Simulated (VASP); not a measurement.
# Si (P-1) in VASP: further runs

Runs on Si. Level: PBEsol. Tasks: single point.

All numbers are computed with VASP 6.6.1; they aren't measurements. Logs are shortened: lines on timing, memory, paths and dates and some standing lists are left out, and cuts for length are marked.

## Step 1: The cell of the first run

The typed cell holds 2 atoms: a = 3.778 Å, b = 3.805 Å, c = 3.750 Å, α = 61.49°, β = 61.10°, γ = 60.82°.

## Step 2: Single point, PBEsol

The input, INCAR:

```
SYSTEM = Si
ALGO     = Normal         ! electronic algorithm
EDIFF    = 1E-6           ! SCF threshold, eV
ENCUT    = 500            ! plane-wave cutoff, eV
GGA      = PS             ! functional
GGA_COMPAT= .False.      
ISIF     = 2              ! what is computed and relaxed
ISMEAR   = 0              ! smearing method
LASPH    = .True.         ! aspherical terms in the spheres
LCHARG   = .True.         ! write CHGCAR
LELF     = .True.         ! ELF
LREAL    = .False.        ! projectors in reciprocal space
LVHAR    = .True.       
LWAVE    = .False.        ! write WAVECAR
NBANDS   = 11             ! bands
NELM     = 120            ! most SCF steps
PREC     = Accurate       ! precision mode
SIGMA    = 0.01           ! smearing width, eV
```

The input, KPOINTS:

```
k-points
0
Gamma
  4 4 4
  0 0 0
```

The input, POSCAR:

```
Si
1.0
   -0.0392800000      2.6565700000      2.6864200000
    2.6717600000     -0.0612400000      2.7083800000
    2.6479600000      2.6547300000     -0.0374400000
Si
2
Direct
    0.7277800000      0.7563600000      0.7492800000
    0.4777800000      0.5115100000      0.5195800000
```

Potentials or basis: VASP PAW PBE potentials, release 64 (Si).

Started as:

```
$ cat potpaw_PBE.64/Si/POTCAR > POTCAR
$ mpirun -np 1 vasp_std > vasp.out
```

OUTCAR:

```text
SYSTEM = Si
   EDIFF = 1E-6
   ENCUT = 500
   GGA = PS
   ISIF = 2
   ISMEAR = 0
   LASPH = .True.
   LREAL = .False.
   NELM = 120
   PREC = Accurate

 ion  position               nearest neighbor table
   1  0.728  0.756  0.749-   2 2.22   2 2.34   2 2.38   2 2.40
   2  0.478  0.512  0.520-   1 2.22   1 2.34   1 2.38   1 2.40

  Warning from LATTYP: Got some problem with cell dimensions!
  Tried to take original basis but could not verify dimensions!
  LATTYP: Found a triclinic cell.
 ALAT       =     6.5990580827
 B/A-ratio  =     0.5817258156
 C/A-ratio  =     0.5682262504
 COS(alpha) =     0.0025806976
 COS(beta)  =     0.2782408151
 COS(gamma) =     0.8686093961

  Lattice vectors:

 A1 = (   2.7503200000,  -5.3743800000,  -2.6644600000)
 A2 = (   2.7110400000,  -2.7178100000,   0.0219600000)
 A3 = (  -2.6479600000,  -2.6547300000,   0.0374400000)

Analysis of symmetry for initial positions (statically):
=====================================================================
 Subroutine PRICEL returns:
 Original cell was already a primitive cell.

 Routine SETGRP: Setting up the symmetry group for a
 triclinic supercell.

 Subroutine GETGRP returns: Found  2 space group operations
 (whereof  1 operations were pure point group operations)
 out of a pool of  2 trial point group operations.

The static configuration has the point symmetry C_1 .
 The point group associated with its full space group is S_2 .

Analysis of symmetry for dynamics (positions and initial velocities):
=====================================================================
 Subroutine PRICEL returns:
 Original cell was already a primitive cell.

 Routine SETGRP: Setting up the symmetry group for a
 triclinic supercell.

 Subroutine GETGRP returns: Found  2 space group operations
 (whereof  1 operations were pure point group operations)
 out of a pool of  2 trial point group operations.

The dynamic configuration has the point symmetry C_1 .
 The point group associated with its full space group is S_2 .

 Subroutine INISYM returns: Found  2 space group operations
 (whereof  1 operations are pure point group operations),
 and found     1 'primitive' translations

----------------------------------------------------------------------------------------

                                     Primitive cell

  volume of cell :      39.0900

  direct lattice vectors                    reciprocal lattice vectors
    -0.039280000  2.656570000  2.686420000    -0.183876195  0.186024768  0.185596267
     2.671760000 -0.061240000  2.708380000     0.184987909 -0.181940592  0.182623806
     2.647960000  2.654730000 -0.037440000     0.188270989  0.186335386 -0.181512091

  length of vectors
     3.778327606  3.804914462  3.749758031     0.320720507  0.317292231  0.321112878

  position of ions in fractional coordinates (direct lattice)
     0.727780000  0.756360000  0.749280000
     0.477780000  0.511510000  0.519580000

  ion indices of the primitive-cell ions
   primitive index   ion index
                 1           1
                 2           2

----------------------------------------------------------------------------------------

 KPOINTS: k-points

Automatic generation of k-mesh.
 Grid dimensions read from file:
 generate k-points for:    4    4    4

 Generating k-lattice:

  Cartesian coordinates                     Fractional coordinates (reciprocal lattice)
    -0.045969049  0.046506192  0.046399067     0.250000000  0.000000000 -0.000000000
     0.046246977 -0.045485148  0.045655951     0.000000000  0.250000000  0.000000000
     0.047067747  0.046583847 -0.045378023     0.000000000  0.000000000  0.250000000

  Length of vectors
     0.080180127  0.079323058  0.080278220

  Shift w.r.t. Gamma in fractional coordinates (k-lattice)
     0.000000000  0.000000000  0.000000000

 Subroutine IBZKPT returns following result:
 ===========================================

 Found     36 irreducible k-points:

 Following reciprocal coordinates:
            Coordinates               Weight
  0.000000  0.000000  0.000000      1.000000
  0.250000  0.000000  0.000000      2.000000
  0.500000  0.000000  0.000000      1.000000
 -0.000000  0.250000  0.000000      2.000000
  0.250000  0.250000  0.000000      2.000000
  0.500000  0.250000  0.000000      2.000000
[... 16 lines left out ...]
  0.000000 -0.250000  0.250000      2.000000
  0.250000 -0.250000  0.250000      2.000000
 [... further k-points ...]
   k-points           NKPTS =     36   k-points in BZ     NKDIM =     36   number of bands    NBANDS=     11
   number of dos      NEDOS =    301   number of ions     NIONS =      2
   total plane-waves  NPLWV =  21952
   dimension x,y,z NGX =    28 NGY =   28 NGZ =   28
   dimension x,y,z NGXF=    56 NGYF=   56 NGZF=   56
   ions per type =               2
   NGX,Y,Z   is equivalent  to a cutoff of  12.32, 12.23, 12.41 a.u.
   NGXF,Y,Z  is equivalent  to a cutoff of  24.64, 24.47, 24.83 a.u.
 SYSTEM =  Si
   PREC   = accura    normal or accurate (medium, high low for compatibility)
   ISTART =      0    job   : 0-new  1-cont  2-samecut
   ICHARG =      2    charge: 1-file 2-atom 10-const
   ISPIN  =      1    spin polarized calculation?
   LNONCOLLINEAR =      F non collinear calculations
   LSORBIT =      F    spin-orbit coupling
   LASPH  =      T    aspherical Exc in radial PAW
   ENCUT  =  500.0 eV  36.75 Ry    6.06 a.u.   6.89  6.94  6.84*2*pi/ulx,y,z
   NELM   =    120;   NELMIN=  2; NELMDL= -5     # of ELM steps
   EDIFF  = 0.1E-05   stopping-criterion for ELM
   LREAL  =      F    real-space projection
   EDIFFG = 0.1E-04   stopping-criterion for IOM
   NSW    =      0    number of steps for IOM
   IBRION =     -1    ionic relax: 0-MD 1-quasi-New 2-CG
   NFREE  =      0    steps in history (QN), initial steepest desc. (CG)
   ISIF   =      2    stress and relaxation
   ISYM   =      2    0-nonsym 1-usesym 2-fastsym
   POTIM  = 0.5000    time-step for ionic-motion
   TEBEG  =    0.0;   TEEND  =   0.0 temperature during run
   PSTRESS=    0.0 pullay stress
   NELECT =       8.0000    total number of electrons
   NUPDOWN=      -1.0000    fix difference up-down
   EMIN   =  10.00;   EMAX   =-10.00  energy-range for DOS
   EFERMI =   0.00;   METHOD = LEGACY
   ISMEAR =     0;   SIGMA  =   0.01  broadening in eV -4-tet -1-fermi 0-gaus
   EFERMI_NEDOS =   21; number of points for ismear=-14 and -15
   IALGO  =     38    algorithm
   IMIX   =      4    mixing-type and parameters
     AMIX     =   0.40;   BMIX     =  1.00
     AMIX_MAG =   1.60;   BMIX_MAG =  1.00
  volume/ion in A,a.u.               =      19.55       131.90
  Fermi-wavevector in a.u.,A,eV,Ry     =   0.964753  1.823119 12.663603  0.930749
  Thomas-Fermi vector in A             =   2.094411
   LORBIT       =      0    0 simple, 1 ext, 2 COOP (PROOUT), +10 PAW based schemes
   GGA     = PS    functional components
   LHFCALC =     F    Hartree Fock is set to
   AEXX    =    0.0000 exact exchange contribution
   IVDW    =     0    specifies the selected vdW correction
   LEPSILON=     F    determine dielectric tensor
   LRPA    =     F    only Hartree local field effects (RPA)
 non-spin polarized calculation
 Gauss-broadening in eV      SIGMA  =   0.01
  energy-cutoff  :      500.00
  volume of cell :       39.09
 maximum number of plane-waves:      1001
   NGX = 13   NGY = 13   NGZ = 13

 number of electron       8.0000000 magnetization

 Free energy of the ion-electron system (eV)
  ---------------------------------------------------
  ext. energy  EPLUGINS =         0.00000000
  ---------------------------------------------------
  free energy    TOTEN  =       -11.18051997 eV

  energy without entropy =      -11.18047675  energy(sigma->0) =      -11.18049836

 E-fermi :   6.4578     XC(G=0):  -9.6242

 val. band max:        6.4459250507   @ k =   0.0000   0.0000   0.0000
 cond. band min:       6.4696410778   @ k =   0.5000  -0.0000   0.5000
 fundamental gap:      0.0237160271
 Fermi energy:         6.4577830641

 k-point     1 :       0.0000    0.0000    0.0000
  band No.  band energies     occupation
      1      -6.1089      2.00000
      2       5.6597      2.00000
      3       6.1434      2.00000
      4       6.4459      1.90645
      5       8.1936      0.00000
      6       8.3657      0.00000
      7       9.0012      0.00000
      8       9.8153      0.00000
      9      13.6454      0.00000
     10      13.8658      0.00000
     11      13.9146      0.00000

 k-point     2 :       0.2500    0.0000    0.0000
  band No.  band energies     occupation
      1      -5.2956      2.00000
      2       2.0311      2.00000
      3       5.0683      2.00000
      4       5.5663      2.00000
      5       8.0768      0.00000
      6       9.0927      0.00000
      7      10.0391      0.00000
      8      12.9961      0.00000
      9      13.2148      0.00000
     10      13.3001      0.00000
     11      14.9471      0.00000

 k-point     3 :       0.5000    0.0000    0.0000
  band No.  band energies     occupation
      1      -3.7307      2.00000
      2      -1.0666      2.00000
      3       4.6237      2.00000
      4       5.1386      2.00000
      5       7.6061      0.00000
      6       8.8354      0.00000
      7       9.8496      0.00000
      8      13.6277      0.00000
      9      16.4546      0.00000
     10      16.7554      0.00000
     11      17.0208      0.00000
[... 267 lines left out ...]
 k-point    23 :       0.0000   -0.2500    0.2500
  band No.  band energies     occupation
      1      -4.1294      2.00000
      2       0.7977      2.00000
      3       2.1423      2.00000
      4       4.5477      2.00000
      5       8.2549      0.00000
      6      11.0903      0.00000
      7      11.2546      0.00000
      8      12.4312      0.00000
      9      12.6339      0.00000
     10      15.4441      0.00000
     11      18.4421      0.00000

 k-point    24 :       0.2500   -0.2500    0.2500
  band No.  band energies     occupation
      1      -3.4350      2.00000
      2      -0.1940      2.00000
      3       2.1835      2.00000
      4       3.9001      2.00000
      5       7.5757      0.00000
      6      10.3456      0.00000
      7      11.7677      0.00000
      8      12.3573      0.00000
      9      16.2432      0.00000
     10      16.4869      0.00000
     11      18.4104      0.00000

 [... further k-points ...]
[... 5 lines left out ...]
  --------------------------------------------------------------------------------------
  -------------------------------------------------------------------------------------
  Total        1.1070556      1.0646880      0.8895309      0.9341202      1.4145046      0.8974073
  in kB       45.3747346     43.6382170     36.4590776     38.2866546     57.9761032     36.7819067
  external PRESSURE =      41.8240097 kB  Pullay stress =       0.0000000 kB

 VOLUME and BASIS-vectors are now :
 -----------------------------------------------------------------------------
  energy-cutoff  :      500.00
  volume of cell :       39.09
      direct lattice vectors                 reciprocal lattice vectors
    -0.039280000  2.656570000  2.686420000    -0.183876195  0.186024768  0.185596267
     2.671760000 -0.061240000  2.708380000     0.184987909 -0.181940592  0.182623806
     2.647960000  2.654730000 -0.037440000     0.188270989  0.186335386 -0.181512091

 POSITION                                       TOTAL-FORCE (eV/Angst)
 -----------------------------------------------------------------------------------
      3.97629      3.87622      3.97558         1.308479      0.980890      0.672183
      2.72369      2.61728      2.64943        -1.308479     -0.980890     -0.672183
 -----------------------------------------------------------------------------------
    total drift:                                0.000000      0.000000     -0.000000

  FREE ENERGIE OF THE ION-ELECTRON SYSTEM (eV)
  ---------------------------------------------------
  free  energy   TOTEN  =       -11.1805199656 eV

  energy  without entropy=      -11.1804767537  energy(sigma->0) =      -11.18049836
```

Wall time 14 s (1 thread of Intel Xeon 8259CL, shared host); peak memory 0.15 GiB.

What came out:

| Property | Result |
| --- | --- |
| Free energy | -11.1805 eV |
| Pressure | 4.2 GPa |
| Largest force | 1.768 eV/Å |
| Band gap on the k mesh | 0.02 eV, indirect (least direct gap 1.75 eV) |

Forces in eV/Å, atoms in the order of the input:
```
Si   1.308  0.981  0.672
Si  -1.308 -0.981 -0.672
```

Stress tensor (GPa, compression positive):
```
4.54 3.83 3.68
3.83 4.36 5.80
3.68 5.80 3.65
```

Caveat: the k points lie up to 0.50 Å⁻¹ apart; the PAW data sets were made with another functional, which shifts forces and pressure a little. A k mesh can miss the band edges.

## Step 3: Single point, PBEsol

The input, INCAR:

```
SYSTEM = Si
PREC = Accurate ; ENCUT = 500
EDIFF = 1E-6 ; ISMEAR = 0
SIGMA = 0.01 ; LREAL = .False.
LASPH = .True. ; NELM = 120
ALGO = Normal ; ISIF = 2
LWAVE = .False. ; LCHARG = .True.
GGA = PS ; LELF = .True.
LVHAR = .True. ; NBANDS = 11
GGA_COMPAT = .False.
```

The input, KPOINTS:

```
Automatic mesh
0
Gamma
  4 4 4
  0 0 0
```

Changes to POSCAR since step 2:

```diff
@@ -9,2 +9,2 @@
     0.7277800000      0.7563600000      0.7492800000
-    0.4777800000      0.5115100000      0.5195800000
+    0.4770444952      0.5122499516      0.5203330840
```

Potentials or basis: VASP PAW PBE potentials, release 64 (Si).

Started as:

```
$ cat potpaw_PBE.64/Si/POTCAR > POTCAR
$ mpirun -np 1 vasp_std > vasp.out
```

It took 16 s on 1 thread of Intel Xeon 8259CL, shared host; peak memory 0.15 GiB.

Results (log left out):

```yaml
Free_energy: -11.1752 eV
Pressure: 4.2 GPa
Largest_force: 1.801 eV/Å
Band_gap_on_the_k_mesh: 0.01 eV, indirect (least direct gap 1.73 eV)
```

Forces on the atoms (eV/Å):
```
Si   1.352  0.969  0.690
Si  -1.352 -0.969 -0.690
```

Stress tensor (GPa, compression positive):
```
4.58 3.84 3.81
3.84 4.32 6.00
3.81 6.00 3.71
```

Levels at points of the mesh, in eV from the valence-band top:
```tsv
k point	band 1	band 2	band 3	band 4	band 5	band 6	band 7	band 8
(0.00, 0.00, 0.00)	-12.57	-0.81	-0.31	0.00	1.73	1.91	2.55	3.36
(0.50, 0.00, 0.00)	-10.18	-7.53	-1.84	-1.31	1.15	2.37	3.41	7.17
(0.00, 0.50, 0.00)	-10.33	-7.43	-1.82	-1.22	1.30	2.45	3.35	7.24
(0.50, 0.50, 0.00)	-8.53	-8.21	-3.38	-3.11	0.10	0.28	9.84	9.94
(0.00, 0.00, 0.50)	-10.29	-7.27	-1.92	-1.39	1.12	2.40	3.13	7.06
(0.50, 0.00, 0.50)	-8.50	-8.09	-3.38	-3.30	0.01	0.20	9.79	9.79
(0.00, 0.50, 0.50)	-8.60	-7.95	-3.39	-3.36	0.05	0.13	9.80	9.84
(0.50, 0.50, 0.50)	-9.80	-7.90	-1.73	-1.61	1.00	2.70	3.08	7.09
```

Caveat: the k points lie up to 0.50 Å⁻¹ apart; the PAW data sets were made with another functional, which shifts forces and pressure a little. A k mesh can miss the band edges.

## Step 4: Single point, PBEsol

The input, INCAR:

```
SYSTEM = Si
PREC = Accurate ; ENCUT = 500
EDIFF = 1E-6 ; ISMEAR = 0
SIGMA = 0.01 ; LREAL = .FALSE.
LASPH = .TRUE. ; NELM = 120
ALGO = Normal ; ISIF = 2
LWAVE = .FALSE. ; LCHARG = .FALSE.
GGA = PS ; NBANDS = 11
GGA_COMPAT = .FALSE.
```

The input, KPOINTS:

```
regular mesh
0
G
  4 4 4
  0 0 0
```

Changes to POSCAR since step 3:

```diff
@@ -9,2 +9,2 @@
     0.7277800000      0.7563600000      0.7492800000
-    0.4770444952      0.5122499516      0.5203330840
+    0.4785155048      0.5107700484      0.5188269160
```

Started as:

```
$ cat potpaw_PBE.64/Si/POTCAR > POTCAR
$ mpirun -np 1 vasp_std > vasp.out
```

Wall time 12 s (1 thread of Intel Xeon 8259CL, shared host); peak memory 0.15 GiB.

It converged, with:

- Free energy: -11.1857 eV
- Pressure: 4.2 GPa
- Largest force: 1.725 eV/Å
- Band gap on the k mesh: 0.04 eV, indirect (least direct gap 1.77 eV)

Forces on the atoms (eV/Å):
```
Si   1.256  0.982  0.659
Si  -1.256 -0.982 -0.659
```

Stress tensor (GPa, compression positive):
```
4.52 3.81 3.61
3.81 4.35 5.61
3.61 5.61 3.59
```

Levels at points of the mesh, in eV from the valence-band top:
| k point | band 1 | band 2 | band 3 | band 4 | band 5 | band 6 | band 7 | band 8 | band 9 |
| --- | --- | --- | --- | --- | --- | --- | --- | --- | --- |
| (0.00, 0.00, 0.00) | -12.54 | -0.76 | -0.29 | 0.00 | 1.77 | 1.93 | 2.56 | 3.38 | 7.21 |
| (0.50, 0.00, 0.00) | -10.17 | -7.49 | -1.81 | -1.30 | 1.17 | 2.41 | 3.40 | 7.19 | 10.03 |
| (0.00, 0.50, 0.00) | -10.29 | -7.42 | -1.77 | -1.21 | 1.33 | 2.50 | 3.37 | 7.27 | 10.05 |
| (0.50, 0.50, 0.00) | -8.51 | -8.19 | -3.36 | -3.09 | 0.12 | 0.31 | 9.85 | 9.96 | 10.56 |
| (0.00, 0.00, 0.50) | -10.26 | -7.26 | -1.88 | -1.37 | 1.15 | 2.44 | 3.14 | 7.09 | 10.11 |
| (0.50, 0.00, 0.50) | -8.48 | -8.06 | -3.36 | -3.28 | 0.04 | 0.22 | 9.81 | 9.81 | 10.62 |
| (0.00, 0.50, 0.50) | -8.55 | -7.95 | -3.38 | -3.32 | 0.09 | 0.14 | 9.82 | 9.87 | 10.63 |
| (0.50, 0.50, 0.50) | -9.78 | -7.86 | -1.70 | -1.61 | 1.01 | 2.74 | 3.08 | 7.10 | 9.81 |

Caveat: the k points lie up to 0.50 Å⁻¹ apart; the PAW data sets were made with another functional, which shifts forces and pressure a little.
